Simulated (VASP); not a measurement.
Input of a VASP 6.6.1 run:

File INCAR:

```
  ALGO = Normal
  EDIFF = 1E-6
  ENCUT = 520
  GGA = PS
  ISIF = 2
  ISMEAR = 0
  LASPH = True
  LCHARG = True
  LELF = True
  LREAL = False
  LVHAR = True
  LWAVE = False
  NBANDS = 19
  NELM = 60
  PREC = Accurate
  SIGMA = 0.02
```

The input KPOINTS:

```
k-points
0
Gamma
  6 6 8
```

POSCAR

```
CaBr2
1.0
    4.7313022355      0.0000000000      0.0000000000
    0.0000000000      4.7313022355      0.0000000000
    0.0000000000      0.0000000000      3.5857051609
Ca Br
1 2
Direct
    0.0000000000      0.0000000000      0.5000000000
    0.0000000000      0.5000000000      0.0000000000
    0.5000000000      0.0000000000      0.0000000000
```

Potentials or basis: VASP PAW PBE potentials, release 64 (Ca_sv, Br).

The run is started by

```sh
$ cat potpaw_PBE.64/Ca_sv/POTCAR potpaw_PBE.64/Br/POTCAR > POTCAR
$ mpirun -np 1 vasp_std > vasp.out
```

Predict the pressure.

4.1 GPa.

Estimate the band gap on the k mesh.

1.12 eV, indirect (least direct gap 2.20 eV).

Stress tensor (GPa, compression positive):
```
4.26 0.00 0.00
0.00 4.26 0.00
0.00 0.00 3.72
```

Caveat: the PAW data sets were made with another functional, which shifts forces and pressure a little. A k mesh can miss the band edges.

Cost: the PBEsol single point behind this (3 atoms in its input) took 37 s on one MPI rank of Intel Xeon Platinum 8559C (Emerald Rapids). The host was shared with other jobs.
